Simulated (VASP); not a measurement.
A run of VASP 6.6.1 is set up as follows.

Contents of INCAR:

```
SYSTEM = ZrBr
PREC = Accurate ; ENCUT = 520
EDIFF = 1E-6 ; ISMEAR = -1
SIGMA = 0.05 ; LREAL = .FALSE.
LASPH = .TRUE. ; NELM = 100
ALGO = Normal ; ISIF = 2
LWAVE = .FALSE. ; LCHARG = .TRUE.
LDIPOL = .TRUE. ; IDIPOL = 3
DIPOL = 0.5 0.5 0.500 ; GGA = RP
LELF = .TRUE. ; LVHAR = .TRUE.
LVACPOTAV = .TRUE.
```

Contents of KPOINTS:

```
Automatic mesh
0
G
  7 7 1
  0 0 0
```

The input POSCAR:

```
ZrBr
1.0
    3.5312090018      0.0000000000      0.0000000000
    1.7534724933      3.0650891063      0.0000000000
    0.0000000000      0.0000000000     30.7671903649
Br Zr
4 4
Direct
    0.6649616105      0.6649616105      0.2437661649
    0.6623509904      0.6623509904      0.4420692893
    0.1073991441      0.1073991441      0.5579307107
    0.1047885241      0.1047885241      0.7562338351
    0.3308623475      0.3308623475      0.3050050943
    0.9964502534      0.9964502534      0.3808303599
    0.7732998811      0.7732998811      0.6191696401
    0.4388877871      0.4388877871      0.6949949057
```

Potentials or basis: VASP PAW PBE potentials, release 64 (Br, Zr_sv).

Run with:

```bash
$ cat potpaw_PBE.64/Br/POTCAR potpaw_PBE.64/Zr_sv/POTCAR > POTCAR
$ mpirun -np 1 vasp_std > vasp.out
```

**Question.** What does it give for the work function of the upper face?

**Answer.** 3.42 eV.

**Question.** What does it give for the work function of the lower face?

**Answer.** 3.42 eV.

**Question.** Predict the largest force.

**Answer.** 0.247 eV/Å.

**Question.** What does it give for the band gap on the k mesh?

**Answer.** None (metal or under the smearing width).

Forces on the atoms (eV/Å):
```
Br  -0.003 -0.002 -0.247
Br   0.007  0.004  0.113
Br  -0.007 -0.004 -0.113
Br   0.003  0.002  0.247
Zr   0.000  0.000 -0.002
Zr   0.001  0.000 -0.010
Zr  -0.001  0.000  0.010
Zr   0.000  0.000  0.002
```

Caveat: the PAW data sets were made with another functional, which shifts forces and pressure a little.

Timing: the VASP run behind this took 5.2 min on one MPI rank of Intel Xeon Platinum 8488C (Sapphire Rapids). The host was shared with other jobs, which can slow a run.
